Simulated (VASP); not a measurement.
# A VASP study of ZrSi2W (PBEsol + D3): structure first, properties next, part 2 of 6

Wanted: the relaxed cell of ZrSi2W and its properties. The cell is invented: it takes the structure of a Materials Project entry for ZrWC2 (space group 166 there), with some of its atoms replaced by other elements, volume scaled by an estimate. It may not be a known or stable phase.

VASP 6.6.1, plane waves and PAW; the level of theory is named at each step.

Still holding for the runs below: The k-mesh is coarse for a metal.

So far. Step 2 (Rough relaxation of the start cell): It ends with a largest force of 0.013 eV/Å and a pressure of 0.01 GPa.

## 3. Relaxing cell and atoms (PBEsol + D3)

Level of this step: PBEsol with D3; plane waves and PAW (W, Zr_sv, Si); invented cell (VASP).

Properties are meant for the cell that this level of theory prefers, so cell and atoms are relaxed first (ISIF = 3) until forces and stress are small; EDIFFG sets the threshold.

File INCAR:

```
SYSTEM = ZrSi2W
PREC = Accurate
ENCUT = 400
EDIFF = 1E-06
NELM = 100
ISMEAR = -1
SIGMA = 0.05
LREAL = .FALSE.
ALGO = Normal
GGA = PS
IVDW = 11
NBANDS = 19
LORBIT = 11
LWAVE = .FALSE.
LCHARG = .FALSE.
KPAR = 2
IBRION = 2
NSW = 60
ISIF = 3
EDIFFG = -0.01
```

File POSCAR:

```
ZrSi2W
1.0
    1.8127429710      1.0465874517      5.8749781447
   -1.8127429710      1.0465874517      5.8749781447
    0.0000000000     -2.0931760151      5.8749781533
W Zr Si
1 1 2
Direct
    0.5000000000      0.5000000000      0.5000000000
    0.0000000000      0.0000000000      0.0000000000
    0.2426550129      0.2426550129      0.2426550130
    0.7573449871      0.7573449871      0.7573449870
```

File KPOINTS:

```
Automatic mesh
0
Gamma
7 7 7
0 0 0
```

Potentials, in the order of the species: W, Zr_sv and Si (PBE family, release 64).

On the command line:

```bash
mpirun -np 2 vasp_std
```

What it wrote:

```text
[banner, memory and clock lines left out]
running    2 mpi-ranks, on    1 nodes
 distrk:  each k-point on    1 cores,    2 groups
 distr:  one band on    1 cores,    1 groups

 POSCAR found type information on POSCAR W ZrSi
 POSCAR found :  3 types and       4 ions
 [... a notice as in an earlier step ...]

 LDA part: xc-table for (Slater+PW92), standard interpolation
 POSCAR, INCAR and KPOINTS ok, starting setup
 FFT: planning ... GRIDC
 FFT: planning ... GRID_SOFT
 FFT: planning ... GRID
 WAVECAR not read
 entering main loop
       N       E                     dE             d eps       ncg     rms          rms(c)
DAV:   1     0.113422162868E+03    0.11342E+03   -0.10943E+04  1672   0.104E+03
DAV:   2    -0.298736164535E+02   -0.14330E+03   -0.14014E+03  2056   0.273E+02
DAV:   3    -0.373069714967E+02   -0.74334E+01   -0.72878E+01  2951   0.514E+01
DAV:   4    -0.374416482984E+02   -0.13468E+00   -0.13380E+00  2247   0.636E+00
DAV:   5    -0.374446135263E+02   -0.29652E-02   -0.29603E-02  2670   0.864E-01    0.283E+01
DAV:   6    -0.352961355676E+02    0.21485E+01   -0.96630E+00  2183   0.149E+01    0.979E+00
DAV:   7    -0.353709369065E+02   -0.74801E-01   -0.47820E+00  2369   0.917E+00    0.650E+00
DAV:   8    -0.350702490338E+02    0.30069E+00   -0.17283E+00  2284   0.537E+00    0.260E+00
DAV:   9    -0.350666338043E+02    0.36152E-02   -0.59387E-02  2030   0.160E+00    0.471E-01
DAV:  10    -0.350666225625E+02    0.11242E-04   -0.21277E-03  2375   0.278E-01    0.280E-01
DAV:  11    -0.350665809926E+02    0.41570E-04   -0.43216E-04  2321   0.107E-01    0.248E-02
DAV:  12    -0.350665782892E+02    0.27033E-05   -0.35036E-05  2253   0.346E-02    0.855E-03
DAV:  13    -0.350665774658E+02    0.82346E-06   -0.36732E-06  1723   0.124E-02
   1 F= -.36204966E+02 E0= -.36198169E+02  d E =-.362050E+02
 curvature:   0.00 expect dE= 0.000E+00 dE for cont linesearch  0.000E+00
 trial: gam= 0.00000 g(F)=  0.101E-02 g(S)=  0.606E-03 ort = 0.000E+00 (trialstep = 0.100E+01)
 search vector abs. value=  0.161E-02
 bond charge predicted
       N       E                     dE             d eps       ncg     rms          rms(c)
DAV:   1    -0.350742317772E+02   -0.76535E-02   -0.88783E-02  1741   0.233E+00    0.543E-01
DAV:   2    -0.350726107223E+02    0.16211E-02   -0.74502E-03  1956   0.652E-01    0.177E-01
DAV:   3    -0.350724090504E+02    0.20167E-03   -0.32314E-03  2543   0.315E-01    0.649E-02
DAV:   4    -0.350722721072E+02    0.13694E-03   -0.10339E-03  2246   0.145E-01    0.461E-02
DAV:   5    -0.350722879266E+02   -0.15819E-04   -0.68706E-05  2501   0.444E-02    0.152E-02
DAV:   6    -0.350722954975E+02   -0.75709E-05   -0.26982E-05  2634   0.288E-02    0.161E-02
DAV:   7    -0.350722964741E+02   -0.97665E-06   -0.36323E-06  2227   0.114E-02
   2 F= -.36205805E+02 E0= -.36198837E+02  d E =-.839326E-03
[...]
3 F= -.36205808E+02 E0= -.36198830E+02  d E =-.841744E-03
[...]
4 F= -.36206190E+02 E0= -.36199037E+02  d E =-.382625E-03
[...]
5 F= -.36206212E+02 E0= -.36199090E+02  d E =-.403916E-03
[...]
6 F= -.36206211E+02 E0= -.36199092E+02  d E =-.403615E-03
[...]
7 F= -.36206264E+02 E0= -.36199100E+02  d E =-.524461E-04
 trial-energy change:   -0.000052  1 .order   -0.000053   -0.000065   -0.000040
 step:   2.1618(harm=  2.1618)  dis= 0.00006  next Energy=   -36.206296 (dE=-0.842E-04)
 bond charge predicted
       N       E                     dE             d eps       ncg     rms          rms(c)
DAV:   1    -0.350710978898E+02   -0.34434E-03   -0.11524E-02  1672   0.817E-01    0.677E-02
DAV:   2    -0.350710127335E+02    0.85156E-04   -0.29512E-04  1987   0.115E-01    0.357E-02
DAV:   3    -0.350709840296E+02    0.28704E-04   -0.11732E-04  2106   0.666E-02    0.151E-02
DAV:   4    -0.350709798438E+02    0.41859E-05   -0.29719E-05  2221   0.262E-02    0.674E-03
DAV:   5    -0.350709796543E+02    0.18950E-06   -0.16409E-06  1343   0.852E-03
   8 F= -.36206290E+02 E0= -.36199052E+02  d E =-.790402E-04
 curvature:  -1.28 expect dE=-0.173E-04 dE for cont linesearch -0.146E-06
 trial: gam= 0.26143 g(F)=  0.114E-06 g(S)=  0.134E-04 ort =-0.324E-05 (trialstep = 0.110E+01)
 search vector abs. value=  0.181E-04
 reached required accuracy - stopping structural energy minimisation
```

Wall time 4.9 min (2 MPI ranks of AMD EPYC 7R43, shared host); peak memory 0.52 GiB; 9.8 min of CPU time.

From OUTCAR (step 3):

```text
  LATTYP: Found a trigonal (rhomboedric) cell.
 ALAT       =     6.2367259499
 COS(alpha) =     0.8310379285

The static configuration has the point symmetry D_3d.

 Found     44 irreducible k-points:

   k-points           NKPTS =     44   k-points in BZ     NKDIM =     44   number of bands    NBANDS=     19

   dimension x,y,z NGX =    42 NGY =   42 NGZ =   42
   dimension x,y,z NGXF=    84 NGYF=   84 NGZF=   84

   ENCUT  =  400.0 eV  29.40 Ry    5.42 a.u.  10.17 10.17 10.17*2*pi/ulx,y,z

   NELECT =      26.0000    total number of electrons

 Edisp (eV)   -1.13551

 E-fermi :   9.0087

 k-point     1 :       0.0000    0.0000    0.0000
  band No.  band energies     occupation
    ...
     10       7.5794      2.00000
     11       7.5794      2.00000
     12       7.9335      2.00000
     13       8.7922      1.97403
     14       8.7922      1.97403
     15      11.0301      0.00000
     16      11.0301      0.00000
     17      11.4566      0.00000
     18      11.4566      0.00000
     19      11.7338      0.00000

 k-point     2 :       0.1429    0.0000    0.0000
  band No.  band energies     occupation
    ...
     10       7.0207      2.00000
     11       7.4080      2.00000
     12       7.6618      2.00000
     13       8.1596      2.00000
     14       8.9155      1.73148
     15      10.6366      0.00000
     16      10.7182      0.00000
     17      11.4095      0.00000
     18      11.6531      0.00000
     19      12.1999      0.00000

 Edisp (eV)   -1.13531

  Total      -0.01951    -0.01951    -0.01871     0.00000     0.00000     0.00000
  in kB      -0.46611    -0.46611    -0.44700     0.00000     0.00000     0.00000
  external pressure =       -0.46 kB  Pullay stress =        0.00 kB

  energy-cutoff  :      400.00
  volume of cell :       67.05
      direct lattice vectors                 reciprocal lattice vectors
     1.818259166  1.049772230  5.854188980     0.274988302  0.158764543  0.056939295
    -1.818259166  1.049772230  5.854188980    -0.274988302  0.158764543  0.056939295
     0.000000000 -2.099545571  5.854188988     0.000000000 -0.317529085  0.056939265

 POSITION                                       TOTAL-FORCE (eV/Angst)
 -----------------------------------------------------------------------------------
      0.00000     -0.00000      8.78128         0.000000      0.000000      0.000000
      0.00000     -0.00000      0.00000        -0.000000      0.000000     -0.000000
      0.00000     -0.00000      4.25265         0.000000     -0.000000      0.001089
      0.00000     -0.00000     13.30992         0.000000      0.000000     -0.001089
 -----------------------------------------------------------------------------------
    total drift:                                0.000000      0.000000     -0.000000

  FREE ENERGIE OF THE ION-ELECTRON SYSTEM (eV)
  ---------------------------------------------------
  free  energy   TOTEN  =       -36.2062903636 eV

  energy  without entropy=      -36.1918129207  energy(sigma->0) =      -36.19905164

 total charge
# of ion       s       p       d       tot
------------------------------------------
    1        0.588   0.565   4.330   5.483
    2        2.154   5.980   1.771   9.904
    3        0.789   0.986   0.000   1.775
    4        0.789   0.986   0.000   1.775
--------------------------------------------------
tot          4.319   8.517   6.101  18.937

[... 2 parts as in an earlier step ...]

[... 7 further parts left out ...]
```

CONTCAR:

```
ZrSi2W
   1.00000000000000
     1.8182591658406440    1.0497722300587971    5.8541889799056852
    -1.8182591658406440    1.0497722300587971    5.8541889799056852
     0.0000000000000000   -2.0995455714005744    5.8541889877971824
  W               Zr              Si
     1     1     2
Direct
     0.5000000000000000    0.5000000000000000    0.5000000000000000
     0.0000000000000000    0.0000000000000000    0.0000000000000000
     0.2421426577355457    0.2421426577355457    0.2421426578357459
     0.7578573422644543    0.7578573422644543    0.7578573421642540
```

The steps of the relaxation:

```csv
step,energy less that of the first step (eV),largest force (eV/Å),pressure (GPa),volume (Å³)
1,0.0000,0.1021,0.26,66.88
2,-0.0008,0.0491,-0.33,67.14
3,-0.0008,0.0456,-0.35,67.15
4,-0.0012,0.0259,0.11,66.99
5,-0.0012,0.0124,0.04,67.02
6,-0.0012,0.0103,0.02,67.03
7,-0.0013,0.0074,-0.01,67.03
8,-0.0013,0.0011,-0.05,67.05
```

```csv
"conventional cell, symmetrised",before,after,change
a (Å),3.625,3.637,+0.3 %
b (Å),3.625,3.637,+0.3 %
c (Å),17.625,17.563,-0.4 %
volume (Å³/atom),16.72,16.76,+0.3 %
```

The relaxed structure:

```
W Zr Si
1.0
     1.81826    1.04977    5.85419
    -1.81826    1.04977    5.85419
     0.00000   -2.09955    5.85419
W Zr Si
1 1 2
Direct
  0.50000 0.50000 0.50000
  0.00000 0.00000 0.00000
  0.24214 0.24214 0.24214
  0.75786 0.75786 0.75786
```

Numbers from this step:

| Quantity | Value |
| --- | --- |
| irreducible k-points | 44 |
| free energy (TOTEN) | -36.21 eV |
| energy at zero smearing | -36.20 eV |
| Fermi energy | 9.009 eV |
| pressure | -0.04597 GPa |
| SCF cycles over all ionic steps | 48 |

It ends with a largest force of 0.001 eV/Å and a pressure of -0.05 GPa.

## 4. Density, ELF and potential (PBEsol + D3)

A single point on the relaxed cell gives a clean self-consistent state, with density, ELF and potential written out.

INCAR: that of step 3 with these lines changed.

```diff
@@ -14,7 +14,5 @@
 LWAVE = .FALSE.
-LCHARG = .FALSE.
-KPAR = 2
-IBRION = 2
-NSW = 60
-ISIF = 3
-EDIFFG = -0.01
+LCHARG = .TRUE.
+ISIF = 2
+LELF = .TRUE.
+LVHAR = .TRUE.
```

File POSCAR:

```
ZrSi2W
1.0
    1.8182591658      1.0497722301      5.8541889799
   -1.8182591658      1.0497722301      5.8541889799
    0.0000000000     -2.0995455714      5.8541889878
W Zr Si
1 1 2
Direct
    0.5000000000      0.5000000000      0.5000000000
    0.0000000000      0.0000000000      0.0000000000
    0.2421426577      0.2421426577      0.2421426578
    0.7578573423      0.7578573423      0.7578573422
```

KPOINTS is that of step 3.

On the command line:

```bash
mpirun -np 2 vasp_std
```

What it wrote:

```text
[banner, memory and clock lines left out]
running    2 mpi-ranks, on    1 nodes
 distrk:  each k-point on    2 cores,    1 groups
 distr:  one band on    1 cores,    2 groups

 POSCAR found type information on POSCAR W ZrSi
 POSCAR found :  3 types and       4 ions
 [... a notice as in an earlier step ...]

 LDA part: xc-table for (Slater+PW92), standard interpolation
|                                                                             |
|           W    W    AA    RRRRR   N    N  II  N    N   GGGG   !!!           |
|           W    W   A  A   R    R  NN   N  II  NN   N  G    G  !!!           |
|           W    W  A    A  R    R  N N  N  II  N N  N  G       !!!           |
|           W WW W  AAAAAA  RRRRR   N  N N  II  N  N N  G  GGG   !            |
|           WW  WW  A    A  R   R   N   NN  II  N   NN  G    G                |
|           W    W  A    A  R    R  N    N  II  N    N   GGGG   !!!           |
|                                                                             |
|     The number of bands has been changed from the values supplied in        |
|     The orbitals not found in the WAVECAR file will be initialized with     |
|     random numbers, which is usually adequate. For correlated               |
|     calculations, however, you should redo the groundstate calculation.     |
|     I found NBANDS = 19. Now, NBANDS = 20.                                  |
|                                                                             |

 POSCAR, INCAR and KPOINTS ok, starting setup
 FFT: planning ... GRIDC
 FFT: planning ... GRID_SOFT
 FFT: planning ... GRID
 WAVECAR not read
 entering main loop
       N       E                     dE             d eps       ncg     rms          rms(c)
DAV:   1     0.110713934383E+03    0.11071E+03   -0.10846E+04  1760   0.987E+02
DAV:   2    -0.301257002125E+02   -0.14084E+03   -0.13684E+03  2140   0.263E+02
DAV:   3    -0.372848294166E+02   -0.71591E+01   -0.70086E+01  2920   0.488E+01
DAV:   4    -0.374378930091E+02   -0.15306E+00   -0.15239E+00  2356   0.670E+00
DAV:   5    -0.374420246908E+02   -0.41317E-02   -0.41305E-02  2596   0.997E-01    0.281E+01
DAV:   6    -0.352865057176E+02    0.21555E+01   -0.88342E+00  2228   0.140E+01    0.972E+00
DAV:   7    -0.353492464961E+02   -0.62741E-01   -0.39484E+00  2500   0.833E+00    0.637E+00
DAV:   8    -0.350753376144E+02    0.27391E+00   -0.14918E+00  2368   0.491E+00    0.262E+00
DAV:   9    -0.350711553390E+02    0.41823E-02   -0.53526E-02  2064   0.149E+00    0.469E-01
DAV:  10    -0.350711247083E+02    0.30631E-04   -0.14837E-03  2512   0.238E-01    0.272E-01
DAV:  11    -0.350710873808E+02    0.37328E-04   -0.33317E-04  2480   0.903E-02    0.172E-02
DAV:  12    -0.350710842577E+02    0.31231E-05   -0.29422E-05  2280   0.316E-02    0.731E-03
DAV:  13    -0.350710833624E+02    0.89531E-06   -0.32814E-06  1704   0.110E-02
   1 F= -.36206394E+02 E0= -.36199154E+02  d E =-.144799E-01
```

It took 72 s on 2 MPI ranks; peak memory 0.36 GiB.

Parts of OUTCAR (step 4):

```text
  LATTYP: Found a trigonal (rhomboedric) cell.
 ALAT       =     6.2192939102
 COS(alpha) =     0.8290537819

The static configuration has the point symmetry D_3d.

 Found     44 irreducible k-points:

   k-points           NKPTS =     44   k-points in BZ     NKDIM =     44   number of bands    NBANDS=     20

   ENCUT  =  400.0 eV  29.40 Ry    5.42 a.u.  10.14 10.14 10.14*2*pi/ulx,y,z

   NELECT =      26.0000    total number of electrons

 E-fermi :   9.0087

 k-point     1 :       0.0000    0.0000    0.0000
  band No.  band energies     occupation
    ...
     10       7.5794      2.00000
     11       7.5794      2.00000
     12       7.9336      2.00000
     13       8.7923      1.97397
     14       8.7923      1.97397
     15      11.0302      0.00000
     16      11.0302      0.00000
     17      11.4566      0.00000
     18      11.4566      0.00000
     19      11.7337      0.00000
    ...

 k-point     2 :       0.1429    0.0000    0.0000
  band No.  band energies     occupation
    ...
     10       7.0207      2.00000
     11       7.4080      2.00000
     12       7.6618      2.00000
     13       8.1597      2.00000
     14       8.9156      1.73122
     15      10.6366      0.00000
     16      10.7183      0.00000
     17      11.4096      0.00000
     18      11.6530      0.00000
     19      12.1998      0.00000
    ...

 Edisp (eV)   -1.13531

  Total      -0.01820    -0.01820    -0.01873     0.00000     0.00000     0.00000
  in kB      -0.43481    -0.43481    -0.44747     0.00000     0.00000     0.00000
  external pressure =       -0.44 kB  Pullay stress =        0.00 kB

 POSITION                                       TOTAL-FORCE (eV/Angst)
 -----------------------------------------------------------------------------------
      0.00000     -0.00000      8.78128         0.000000      0.000000      0.000000
      0.00000      0.00000      0.00000         0.000000      0.000000      0.000000
      0.00000     -0.00000      4.25265         0.000000     -0.000000      0.000840
      0.00000     -0.00000     13.30992         0.000000      0.000000     -0.000840
 -----------------------------------------------------------------------------------
    total drift:                               -0.000000     -0.000000     -0.000000

  FREE ENERGIE OF THE ION-ELECTRON SYSTEM (eV)
  ---------------------------------------------------
  free  energy   TOTEN  =       -36.2063940717 eV

  energy  without entropy=      -36.1919141790  energy(sigma->0) =      -36.19915413

 total charge
# of ion       s       p       d       tot
------------------------------------------
    1        0.588   0.565   4.330   5.483
    2        2.154   5.980   1.770   9.904
    3        0.789   0.986   0.000   1.775
    4        0.789   0.986   0.000   1.775
--------------------------------------------------
tot          4.319   8.517   6.101  18.937

[... 3 parts as in an earlier step ...]

[... 7 further parts left out ...]
```

This step gave:

```
SCF cycles : 13
bands      : 20
pressure   : -0.04390 GPa
```

Valence electrons inside each PAW sphere by angular momentum. Sphere charges, by row:

```csv
atom,s (e),p (e),d (e),tot (e)
W1,0.588,0.565,4.33,5.483
Zr2,2.154,5.98,1.77,9.904
Si3,0.789,0.986,0,1.775
Si4,0.789,0.986,0,1.775
```

Valence density in the ac plane of the conventional cell at fractional y = 0.000, with atoms of W and Zr and Si within 0.2 Å of it. It is the smooth field of the valence electrons, not physical close to the nuclei.

Ten steps, logarithmic in the rise over the least value, from '_' (0.0 e/Å³) to '@' (4.7 e/Å³), each cell a mean:
```
@@@@%%**==----------++**%%@@
============================
::::----======++======----::
--------==============------
============================
__--==++====------====++==::
==========--------==========
====------==========----====
::::------==========----::::
--------============--------
============================
****++++==============++++**
++++++++==============++++++
============================
::--------==========------::
::--------====++====------::
============================
--========--------==========
::--==++====----======++==--
============================
--------======++======------
::::----==============----::
**++++==================++**
@@@@%%**==--------==++##@@@@
```
Columns run along a (3.6 Å), rows up along c (17.6 Å), edges of the conventional cell, whose origin can differ from the input's. Atoms in or near the plane, at fractional coordinates: W at (0.00, 0.50), Zr at (0.00, 0.00), Si at (0.00, 0.24), Si at (0.00, 0.76).

Electrostatic potential energy in the ac plane of the conventional cell at fractional y = 0.000, with atoms of W and Zr and Si within 0.2 Å of it. With pseudopotentials it is smooth inside the atoms' cores, unlike the true potential.

Ten even steps from '_' (-67 eV) to '@' (3 eV), each cell a mean:
```
....--**%%@@@@@@@@@@##++::..
##%%%%@@@@@@@@@@@@@@@@@@%%%%
@@@@@@@@@@@@%%%%%%@@@@@@@@@@
@@@@@@@@@@%%%%%%%%%%@@@@@@@@
**##%%@@@@%%%%%%%%@@@@%%%%##
____--##%%@@@@@@@@@@%%**..__
--==**%%@@@@@@@@@@@@%%%%++--
@@@@@@@@@@%%%%%%%%@@@@@@@@@@
@@@@@@@@@@%%%%%%%%@@@@@@@@@@
@@@@@@@@@@@@%%%%@@@@@@@@@@@@
##%%%%@@@@@@@@@@@@@@@@%%%%%%
++++**##%%@@@@@@@@@@%%**++++
++++**##%%@@@@@@@@@@%%##**++
%%%%@@@@@@@@@@%%@@@@@@@@%%%%
@@@@@@@@@@@@%%%%@@@@@@@@@@@@
@@@@@@@@@@%%%%%%%%@@@@@@@@@@
@@@@@@@@@@%%%%%%%%@@@@@@@@@@
..::++%%@@@@@@@@@@@@%%##--..
__..==##@@@@@@@@@@@@%%**::__
%%%%@@@@@@%%%%%%%%%%@@@@%%%%
@@@@@@@@@@%%%%%%%%%%@@@@@@@@
@@@@@@@@@@@@%%%%%%@@@@@@@@@@
**####%%@@@@@@@@@@@@@@%%##**
____::++%%@@@@@@@@@@##==..__
```
Columns run along a (3.6 Å; values clipped at the 3rd and 97th percentile), rows up along c (17.6 Å), edges of the conventional cell, whose origin can differ from the input's. Atoms in or near the plane, at fractional coordinates: W at (0.00, 0.50), Zr at (0.00, 0.00), Si at (0.00, 0.24), Si at (0.00, 0.76).

ELF in the ac plane of the conventional cell at fractional y = 0.000, with atoms of W and Zr and Si within 0.2 Å of it. It is the smooth field of the valence electrons, not physical close to the nuclei.

Ten even steps from '0' (0.01) to '9' (0.77), each cell a mean:
```
99852355423699
22235789875322
11357888886421
33444444444433
67876422346777
13799755689852
77887422357987
88642112123578
33222233322223
33456777776543
12357888886532
00123566643100
00134677653210
22467888887532
23445566655433
43321223222234
99853211124689
56897533468875
24798654579863
66765322245776
22344555554432
11357899987421
44334688764334
99962245323799
```
Columns run along a (3.6 Å), rows up along c (17.6 Å), edges of the conventional cell, whose origin can differ from the input's. Atoms in or near the plane, at fractional coordinates: W at (0.00, 0.50), Zr at (0.00, 0.00), Si at (0.00, 0.24), Si at (0.00, 0.76).

In this run the pressure is -0.04 GPa, small enough to go on.

[end of part 2 of 6]

[Lines on the potential files, build, host, timing and source positions are cut from VASP's logs without a mark.]

[Logs are printed without paths, hosts, clocks, repeated set-up lines and the standing remarks that a program may print on its own settings, such as how far it seeks lower states.]

[Hosts, paths, dates, database ids (printed as entryN), source tags and the programs' standing remarks are cut or masked in the printed files.]

[A measured line is paired with the nearest computed mode of its activity, which favours agreement.]

[In band tables of VASP the shares of atoms and orbitals are scaled to a sum of 1 inside the atoms' spheres.]
